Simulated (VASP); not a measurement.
# InAs: GW quasiparticle gap, part 2 of 4

Aim: the quasiparticle gap of InAs, and what it costs to get it. The cell is of the zinc-blende type, one of the forms listed for this formula. The start is a cell from a database of measured crystal structures.

VASP 6.6.1, plane waves and PAW; the level of theory is named at each step.

Still holding for the runs below: The k-mesh is coarse for exact exchange; levels may shift by about 0.1 eV on a finer one.

So far, gap on the k-mesh (eV): step 4 (a start with a gap) 0.557; step 5 (empty bands) 0.557.

The database entry behind the starting cell differs from later determinations by our own check (about 0.4 % short), so it need not match the best structure at ambient conditions.

### 6. evGW0

This step: evGW0 on HSE06; plane waves and PAW (In_d_GW, As_GW) (VASP 6.6.1).

The lowest NBANDSGW levels in G are updated for four passes while W stays fixed, so the result depends less on the starting levels.

INCAR reads:

```
SYSTEM = InAs
PREC = Accurate
ENCUT = 300
ISMEAR = 0
SIGMA = 0.01
LREAL = .FALSE.
LHFCALC = .TRUE.
AEXX = 0.25
GGA = PE
HFSCREEN = 0.2
LASPH = .TRUE.
NBANDS = 304
PRECFOCK = Fast
ALGO = EVGW0
NELMGW = 4
ENCUTGW = 180
NOMEGA = 48
NBANDSGW = 20
LWAVE = .FALSE.
LCHARG = .FALSE.
```

POSCAR reads:

```
InAs
1.0
    0.0000000000      3.0180000000      3.0180000000
    3.0180000000      0.0000000000      3.0180000000
    3.0180000000      3.0180000000      0.0000000000
In As
1 1
Direct
    0.0000000000      0.0000000000      0.0000000000
    0.7500000000      0.7500000000      0.7500000000
```

KPOINTS reads:

```
Automatic mesh
0
Gamma
5 5 5
0 0 0
```

The projector-augmented-wave data sets are In_d_GW and As_GW (PBE family, release 64).

The WAVECAR or CHGCAR of an earlier step is read.

On the command line:

```sh
$ mpirun -np 4 vasp_std
```

What it wrote:

```text
[banner, memory and clock lines left out]
running    4 mpi-ranks, on    1 nodes
 distrk:  each k-point on    4 cores,    1 groups
 distr:  one band on    1 cores,    4 groups

 POSCAR found type information on POSCAR InAs
 POSCAR found :  2 types and       2 ions
|                                                                             |
|           W    W    AA    RRRRR   N    N  II  N    N   GGGG   !!!           |
|           W    W   A  A   R    R  NN   N  II  NN   N  G    G  !!!           |
|           W    W  A    A  R    R  N N  N  II  N N  N  G       !!!           |
|           W WW W  AAAAAA  RRRRR   N  N N  II  N  N N  G  GGG   !            |
|           WW  WW  A    A  R   R   N   NN  II  N   NN  G    G                |
|           W    W  A    A  R    R  N    N  II  N    N   GGGG   !!!           |
|                                                                             |
|     The default for ENCUTGWSOFT is different in this version of VASP.       |
|     please manually set ENCUTGWSOFT =180 in the INCAR file.                 |
|                                                                             |

 LDA part: xc-table for (Slater+PW92), standard interpolation
 found WAVECAR, reading the header
 POSCAR, INCAR and KPOINTS ok, starting setup
 FFT: planning ... GRIDC
 FFT: planning ... GRID_SOFT
 FFT: planning ... GRID
 reading WAVECAR
 the WAVECAR file was read successfully
 initial charge from wavefunction
 available memory per node:    181.93 GB, setting MAXMEM to    186295

 The Fermi energy was updated, please check that it is located mid-gap
 values below the HOMO (VB) or above the LUMO (CB) will cause erroneous energies
 E-fermi :   3.4187

 calculate exact exchange contribution
 the WAVEDER file was read successfully
energies w=
    0.000    0.000    0.248    0.000    0.495    0.000    0.740    0.000
    0.982    0.000    1.221    0.000    1.455    0.000    1.686    0.000
    1.911    0.000    2.133    0.000    2.350    0.000    2.565    0.000
    2.776    0.000    2.985    0.000    3.192    0.000    3.398    0.000
    3.604    0.000    3.811    0.000    4.019    0.000    4.231    0.000
    4.446    0.000    4.667    0.000    4.894    0.000    5.129    0.000
    5.375    0.000    5.633    0.000    5.904    0.000    6.194    0.000
    6.505    0.000    6.841    0.000    7.206    0.000    7.608    0.000
    8.055    0.000    8.555    0.000    9.125    0.000    9.779    0.000
   10.544    0.000   11.448    0.000   12.543    0.000   13.893    0.000
   15.606    0.000   17.849    0.000   20.912    0.000   25.340    0.000
   32.290    0.000   44.728    0.000   73.231    0.000  204.268    0.000
 responsefunction array rank=     312
 LDA part: xc-table for (Slater+PW92), standard interpolation

 min. memory requirement per mpi rank    344.7 MB, per node   1378.9 MB

 allocating  12 responsefunctions rank=   312
 shmem allocating  48 responsefunctions rank=   312
 response function shared by NCSHMEM nodes    1
 Doing           12  frequencies on each core in blocks of           48
NQ=   1    0.0000    0.0000    0.0000,
|.........|.........|.........|.........|.........|.........|.........|.........
 performed        785000 updates of chi_q(r,r)
 total number of BLAS operations        592.15 Gflops
NQ=   2    0.2000    0.0000    0.0000,
|.........|.........|.........|.........|.........|.........|.........|.........
 performed       2093000 updates of chi_q(r,r)
 total number of BLAS operations       1604.41 Gflops
NQ=   3    0.4000    0.0000    0.0000,
|.........|.........|.........|.........|.........|.........|.........|.........
 performed       3401000 updates of chi_q(r,r)
 total number of BLAS operations       2521.39 Gflops
NQ=   4    0.2000    0.2000    0.0000,
|.........|.........|.........|.........|.........|.........|.........|.........
 performed       4709000 updates of chi_q(r,r)
 total number of BLAS operations       3482.25 Gflops
NQ=   5    0.4000    0.2000    0.0000,
|.........|.........|.........|.........|.........|.........|.........|.........
 performed       6600000 updates of chi_q(r,r)
 total number of BLAS operations       4826.32 Gflops
NQ=   6   -0.4000    0.2000    0.0000,
|.........|.........|.........|.........|.........|.........|.........|.........
 performed       8491000 updates of chi_q(r,r)
 total number of BLAS operations       6161.39 Gflops
NQ=   7   -0.2000    0.2000    0.0000,
|.........|.........|.........|.........|.........|.........|.........|.........
 performed      10188000 updates of chi_q(r,r)
 total number of BLAS operations       7424.56 Gflops
NQ=   8    0.4000    0.4000    0.0000,
|.........|.........|.........|.........|.........|.........|.........|.........
 performed      11496000 updates of chi_q(r,r)
 total number of BLAS operations       8379.08 Gflops
NQ=   9   -0.4000    0.4000    0.0000,
|.........|.........|.........|.........|.........|.........|.........|.........
 performed      13193000 updates of chi_q(r,r)
 total number of BLAS operations       9568.80 Gflops
NQ=  10   -0.4000    0.4000    0.2000,
|.........|.........|.........|.........|.........|.........|.........|.........
 performed      15279000 updates of chi_q(r,r)
 total number of BLAS operations      11081.09 Gflops
 resolving degeneracies of screened two electron integrals

 calculate QP shifts <psi_nk| G(iteration)W_0 |psi_nk>: iteration 1
 allocating  12 responsefunctions rank=   312
 shmem allocating  48 responsefunctions rank=   312
 response function shared by NCSHMEM nodes    1
 Doing           12  frequencies on each core in blocks of           48
NQ=   1    0.0000    0.0000    0.0000,
|.........|.........|.........|.........|.........|.........|.........|.........
 performed        785000 updates of chi_q(r,r)
 total number of BLAS operations        592.15 Gflops
NQ=   2    0.2000    0.0000    0.0000,
|.........|.........|.........|.........|.........|.........|.........|.........
 performed       2093000 updates of chi_q(r,r)
 total number of BLAS operations       1604.41 Gflops
NQ=   3    0.4000    0.0000    0.0000,
|.........|.........|.........|.........|.........|.........|.........|.........
 performed       3401000 updates of chi_q(r,r)
 total number of BLAS operations       2521.39 Gflops
NQ=   4    0.2000    0.2000    0.0000,
|.........|.........|.........|.........|.........|.........|.........|.........
 performed       4709000 updates of chi_q(r,r)
 total number of BLAS operations       3482.25 Gflops
NQ=   5    0.4000    0.2000    0.0000,
|.........|.........|.........|.........|.........|.........|.........|.........
 performed       6600000 updates of chi_q(r,r)
 total number of BLAS operations       4826.32 Gflops
NQ=   6   -0.4000    0.2000    0.0000,
|.........|.........|.........|.........|.........|.........|.........|.........
 performed       8491000 updates of chi_q(r,r)
 total number of BLAS operations       6161.39 Gflops
NQ=   7   -0.2000    0.2000    0.0000,
|.........|.........|.........|.........|.........|.........|.........|.........
 performed      10188000 updates of chi_q(r,r)
 total number of BLAS operations       7424.56 Gflops
NQ=   8    0.4000    0.4000    0.0000,
|.........|.........|.........|.........|.........|.........|.........|.........
 performed      11496000 updates of chi_q(r,r)
 total number of BLAS operations       8379.08 Gflops
NQ=   9   -0.4000    0.4000    0.0000,
|.........|.........|.........|.........|.........|.........|.........|.........
 performed      13193000 updates of chi_q(r,r)
 total number of BLAS operations       9568.80 Gflops
NQ=  10   -0.4000    0.4000    0.2000,
|.........|.........|.........|.........|.........|.........|.........|.........
 performed      15279000 updates of chi_q(r,r)
 total number of BLAS operations      11081.09 Gflops
 resolving degeneracies of screened two electron integrals

 calculate QP shifts <psi_nk| G(iteration)W_0 |psi_nk>: iteration 2
 allocating  12 responsefunctions rank=   312
 shmem allocating  48 responsefunctions rank=   312
 response function shared by NCSHMEM nodes    1
 Doing           12  frequencies on each core in blocks of           48
NQ=   1    0.0000    0.0000    0.0000,
|.........|.........|.........|.........|.........|.........|.........|.........
 performed        785000 updates of chi_q(r,r)
 total number of BLAS operations        592.15 Gflops
NQ=   2    0.2000    0.0000    0.0000,
|.........|.........|.........|.........|.........|.........|.........|.........
 performed       2093000 updates of chi_q(r,r)
 total number of BLAS operations       1604.41 Gflops
NQ=   3    0.4000    0.0000    0.0000,
|.........|.........|.........|.........|.........|.........|.........|.........
 performed       3401000 updates of chi_q(r,r)
 total number of BLAS operations       2521.39 Gflops
NQ=   4    0.2000    0.2000    0.0000,
|.........|.........|.........|.........|.........|.........|.........|.........
 performed       4709000 updates of chi_q(r,r)
 total number of BLAS operations       3482.25 Gflops
NQ=   5    0.4000    0.2000    0.0000,
|.........|.........|.........|.........|.........|.........|.........|.........
 performed       6600000 updates of chi_q(r,r)
 total number of BLAS operations       4826.32 Gflops
NQ=   6   -0.4000    0.2000    0.0000,
|.........|.........|.........|.........|.........|.........|.........|.........
 performed       8491000 updates of chi_q(r,r)
 total number of BLAS operations       6161.39 Gflops
NQ=   7   -0.2000    0.2000    0.0000,
|.........|.........|.........|.........|.........|.........|.........|.........
 performed      10188000 updates of chi_q(r,r)
 total number of BLAS operations       7424.56 Gflops
NQ=   8    0.4000    0.4000    0.0000,
|.........|.........|.........|.........|.........|.........|.........|.........
 performed      11496000 updates of chi_q(r,r)
 total number of BLAS operations       8379.08 Gflops
NQ=   9   -0.4000    0.4000    0.0000,
|.........|.........|.........|.........|.........|.........|.........|.........
 performed      13193000 updates of chi_q(r,r)
 total number of BLAS operations       9568.80 Gflops
NQ=  10   -0.4000    0.4000    0.2000,
|.........|.........|.........|.........|.........|.........|.........|.........
 performed      15279000 updates of chi_q(r,r)
 total number of BLAS operations      11081.09 Gflops
 resolving degeneracies of screened two electron integrals

 calculate QP shifts <psi_nk| G(iteration)W_0 |psi_nk>: iteration 3
 allocating  12 responsefunctions rank=   312
 shmem allocating  48 responsefunctions rank=   312
 response function shared by NCSHMEM nodes    1
 Doing           12  frequencies on each core in blocks of           48
NQ=   1    0.0000    0.0000    0.0000,
|.........|.........|.........|.........|.........|.........|.........|.........
 performed        785000 updates of chi_q(r,r)
 total number of BLAS operations        592.15 Gflops
NQ=   2    0.2000    0.0000    0.0000,
|.........|.........|.........|.........|.........|.........|.........|.........
 performed       2093000 updates of chi_q(r,r)
 total number of BLAS operations       1604.41 Gflops
NQ=   3    0.4000    0.0000    0.0000,
|.........|.........|.........|.........|.........|.........|.........|.........
 performed       3401000 updates of chi_q(r,r)
 total number of BLAS operations       2521.39 Gflops
NQ=   4    0.2000    0.2000    0.0000,
|.........|.........|.........|.........|.........|.........|.........|.........
 performed       4709000 updates of chi_q(r,r)
 total number of BLAS operations       3482.25 Gflops
NQ=   5    0.4000    0.2000    0.0000,
|.........|.........|.........|.........|.........|.........|.........|.........
 performed       6600000 updates of chi_q(r,r)
 total number of BLAS operations       4826.32 Gflops
NQ=   6   -0.4000    0.2000    0.0000,
|.........|.........|.........|.........|.........|.........|.........|.........
 performed       8491000 updates of chi_q(r,r)
 total number of BLAS operations       6161.39 Gflops
NQ=   7   -0.2000    0.2000    0.0000,
|.........|.........|.........|.........|.........|.........|.........|.........
 performed      10188000 updates of chi_q(r,r)
 total number of BLAS operations       7424.56 Gflops
NQ=   8    0.4000    0.4000    0.0000,
|.........|.........|.........|.........|.........|.........|.........|.........
 performed      11496000 updates of chi_q(r,r)
 total number of BLAS operations       8379.08 Gflops
NQ=   9   -0.4000    0.4000    0.0000,
|.........|.........|.........|.........|.........|.........|.........|.........
 performed      13193000 updates of chi_q(r,r)
 total number of BLAS operations       9568.80 Gflops
NQ=  10   -0.4000    0.4000    0.2000,
|.........|.........|.........|.........|.........|.........|.........|.........
 performed      15279000 updates of chi_q(r,r)
 total number of BLAS operations      11081.09 Gflops
 resolving degeneracies of screened two electron integrals

 calculate QP shifts <psi_nk| G(iteration)W_0 |psi_nk>: iteration 4
 entering main loop
```

Wall time 29 min (4 MPI ranks of Intel Xeon Platinum 8375C at 2.90GHz (Ice Lake), shared host); peak memory 1.9 GiB.

From OUTCAR (step 6):

```text
   NELECT =      18.0000    total number of electrons

 E-fermi :   3.4187

 QP shifts <psi_nk| G(iteration)W_0 |psi_nk>: iteration 1
 for sc-GW calculations column KS-energies equals QP-energies in previous step
 and V_xc(KS)=  KS-energies - (<T + V_ion + V_H > + <T+V_H+V_ion>^1  + <V_x>^1)
 k-point   1 :       0.0000    0.0000    0.0000
  band No.  KS-energies  QP-energies   sigma(KS)   V_xc(KS)     V^pw_x(r,r')   Z            occupation Imag(sigma)
    ...
      6      -9.9246      -9.4560     -11.9609     -12.6928     -17.7614       0.6402       2.0000       0.4836
      7       3.1402       2.8606     -12.3506     -11.9836     -13.1978       0.7618       2.0000      -0.2221
      8       3.1402       2.8606     -12.3506     -11.9836     -13.1978       0.7618       2.0000      -0.2221
      9       3.1402       2.8606     -12.3506     -11.9836     -13.1978       0.7618       2.0000      -0.2221
     10       3.6972       3.5408     -10.5375     -10.3365      -6.8586       0.7784       0.0000      -0.3475
     11       7.8216       7.5135      -9.5558      -9.1546      -5.2216       0.7680       0.0000      -0.2993
     12       7.8216       7.5135      -9.5558      -9.1546      -5.2216       0.7680       0.0000      -0.2993
     13       7.8216       7.5135      -9.5558      -9.1546      -5.2216       0.7680       0.0000      -0.2993
    ...

 k-point   2 :       0.2000    0.0000    0.0000
  band No.  KS-energies  QP-energies   sigma(KS)   V_xc(KS)     V^pw_x(r,r')   Z            occupation Imag(sigma)
    ...
      6      -9.4860      -9.0607     -12.2012     -12.8511     -17.8119       0.6545       2.0000       0.4384
      7       0.0187      -0.2128     -11.7682     -11.4564     -13.2082       0.7423       2.0000      -0.2185
      8       2.6893       2.4051     -12.1597     -11.7858     -13.1036       0.7600       2.0000      -0.2137
      9       2.6893       2.4051     -12.1597     -11.7858     -13.1036       0.7600       2.0000      -0.2137
     10       5.1405       4.9348     -10.2166      -9.9514      -6.3898       0.7760       0.0000      -0.3212
     11       8.4338       8.1204      -9.6407      -9.2289      -5.1624       0.7612       0.0000      -0.3061
     12       8.4338       8.1204      -9.6407      -9.2289      -5.1624       0.7612       0.0000      -0.3061
     13       8.5775       8.2633      -9.7114      -9.2957      -5.2308       0.7558       0.0000      -0.2983
    ...

 QP shifts <psi_nk| G(iteration)W_0 |psi_nk>: iteration 2
 k-point   1 :       0.0000    0.0000    0.0000
  band No. old QP-enery  QP-energies   sigma(KS)   T+V_ion+V_H  V^pw_x(r,r')   Z            occupation Imag(sigma)
    ...
      6      -9.4560      -9.3900     -12.1216       2.7682     -17.7614       0.6435       2.0000       0.4048
      7       2.8606       2.8001     -12.3427      15.1238     -13.1978       0.7605       2.0000      -0.2241
      8       2.8606       2.8001     -12.3427      15.1238     -13.1978       0.7605       2.0000      -0.2241
      9       2.8606       2.8001     -12.3427      15.1238     -13.1978       0.7605       2.0000      -0.2241
     10       3.5408       3.4971     -10.5491      14.0337      -6.8586       0.7774       0.0000      -0.3496
     11       7.5135       7.4432      -9.5545      16.9762      -5.2216       0.7667       0.0000      -0.3017
     12       7.5135       7.4432      -9.5545      16.9762      -5.2216       0.7667       0.0000      -0.3017
     13       7.5135       7.4432      -9.5545      16.9762      -5.2216       0.7667       0.0000      -0.3017
    ...

 QP shifts <psi_nk| G(iteration)W_0 |psi_nk>: iteration 3
 k-point   1 :       0.0000    0.0000    0.0000
  band No. old QP-enery  QP-energies   sigma(KS)   T+V_ion+V_H  V^pw_x(r,r')   Z            occupation Imag(sigma)
    ...
      6      -9.3900      -9.3843     -12.1494       2.7682     -17.7614       0.6462       2.0000       0.3927
      7       2.8001       2.7863     -12.3419      15.1238     -13.1978       0.7603       2.0000      -0.2246
      8       2.8001       2.7863     -12.3419      15.1238     -13.1978       0.7603       2.0000      -0.2246
      9       2.8001       2.7863     -12.3419      15.1238     -13.1978       0.7603       2.0000      -0.2246
     10       3.4971       3.4858     -10.5511      14.0337      -6.8586       0.7773       0.0000      -0.3500
     11       7.4432       7.4270      -9.5541      16.9762      -5.2216       0.7667       0.0000      -0.3023
     12       7.4432       7.4270      -9.5541      16.9762      -5.2216       0.7667       0.0000      -0.3023
     13       7.4432       7.4270      -9.5541      16.9762      -5.2216       0.7667       0.0000      -0.3023
    ...

 QP shifts <psi_nk| G(iteration)W_0 |psi_nk>: iteration 4
 k-point   1 :       0.0000    0.0000    0.0000
  band No. old QP-enery  QP-energies   sigma(KS)   T+V_ion+V_H  V^pw_x(r,r')   Z            occupation Imag(sigma)
    ...
      6      -9.3843      -9.3853     -12.1541       2.7682     -17.7614       0.6463       2.0000       0.3908
      7       2.7863       2.7830     -12.3418      15.1238     -13.1978       0.7602       2.0000      -0.2247
      8       2.7863       2.7830     -12.3418      15.1238     -13.1978       0.7602       2.0000      -0.2247
      9       2.7863       2.7830     -12.3418      15.1238     -13.1978       0.7602       2.0000      -0.2247
     10       3.4858       3.4831     -10.5514      14.0337      -6.8586       0.7773       0.0000      -0.3501
     11       7.4270       7.4233      -9.5540      16.9762      -5.2216       0.7666       0.0000      -0.3025
     12       7.4270       7.4233      -9.5540      16.9762      -5.2216       0.7666       0.0000      -0.3025
     13       7.4270       7.4233      -9.5540      16.9762      -5.2216       0.7666       0.0000      -0.3025
    ...

[... 8 parts as in an earlier step ...]

[... 29 further parts left out ...]
```

This step gave:

* quasiparticle gap on the mesh: 0.7001 eV
* smallest direct quasiparticle gap on the mesh: 0.7001 eV
* gap of the starting orbitals on the mesh: 0.5570 eV

QP gap by iteration, by row:

```tsv
iteration	gap (eV)	direct gap (eV)
1	0.6802	0.6802
2	0.697	0.697
3	0.6995	0.6995
4	0.7001	0.7001
```

GW takes the gap from 0.557 to 0.700 eV. Spin-orbit coupling is left out. The value holds for 304 bands, ENCUTGW = 180 eV and this mesh, and isn't shown to be converged in them.

[end of part 2 of 4]

[Lines on the potential files, build, host, timing and source positions are cut from VASP's logs without a mark.]

[Logs are printed without paths, hosts, clocks, repeated set-up lines and the standing remarks that a program may print on its own settings, such as how far it seeks lower states.]

[Hosts, paths, dates, database ids (printed as entryN), source tags and the programs' standing remarks are cut or masked in the printed files.]

[Pressures printed for these runs are not shown converged in the cutoff: they can be off by several GPa and have the wrong sign.]

[In band tables of VASP the shares of atoms and orbitals are scaled to a sum of 1 inside the atoms' spheres.]
